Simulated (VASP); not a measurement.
## Sr2MoO4 under changes of volume

One of the cells (14.323 Å³/atom); the others are scaled copies at fixed shape and fractional positions:

```xyz
7
Lattice="-1.9597 1.9597 6.5266 1.9597 -1.9597 6.5266 1.9597 1.9597 -6.5266" Properties=species:S:1:pos:R:3 pbc="T T T"
Mo    0.0000    0.0000    0.0000
Sr    0.0000    0.0000    8.4708
Sr    0.0000    0.0000    4.5825
O     0.0000    0.0000    2.1300
O     0.0000    0.0000   10.9233
O     1.9597    0.0000    0.0000
O     0.0000    1.9597    0.0000
```

The cell comes from a database or a generator and needn't be the stable form of this composition.

| Item | Value |
| --- | --- |
| Program | VASP 6.6.1 |
| Functional | PBE |
| Potentials or basis | VASP PAW PBE potentials, release 64 (Mo_sv, Sr_sv, O) |
| Cutoff | 520 eV |
| k mesh | 10 × 10 × 10 |
| Occupations | fermi-dirac, width 0.05 eV |
| Spin | no spin polarisation |

| volume (Å³/atom) | energy over the lowest point (meV/atom) | pressure (GPa) | largest force (eV/Å) |
| --- | --- | --- | --- |
| 13.199 | 47.67 | 14.3 | 0.484 |
| 13.480 | ? | ? | ? |
| 13.761 | 11.45 | 6.4 | 0.211 |
| 14.323 | 0.00 | 0.1 | 0.084 |
| 14.603 | 2.03 | -2.6 | 0.123 |
| 14.884 | 8.53 | -5.0 | 0.217 |

Q: What does the run at 13.480 Å³/atom give?

A: Energy over the lowest point 26.12 meV/atom; pressure 10.1 GPa; largest force 0.342 eV/Å.

Worked out: A Birch-Murnaghan fit of order 3 (a polynomial in V^(-2/3)) to the other rows has its minimum at 14.34 Å³/atom with B0 = V·E''(V) = 144 GPa and B' = 4.4 at fixed shape and positions, which overstates the stiffness. It gives 26.12 meV/atom at 13.480 Å³/atom, against the run's 26.12, and -dE/dV = 10.3 GPa, against 10.1.

Energies are extrapolated to zero smearing.

Cost: 6 timed runs behind this (PBE equation of state; inputs of 7 atoms) took 10 to 17 min of wall time each (median 15 min), on one MPI rank of Intel Xeon 6975P-C (Granite Rapids). Launch command: `mpirun -np 1 vasp_std > vasp.out`. The hosts were shared with other jobs.
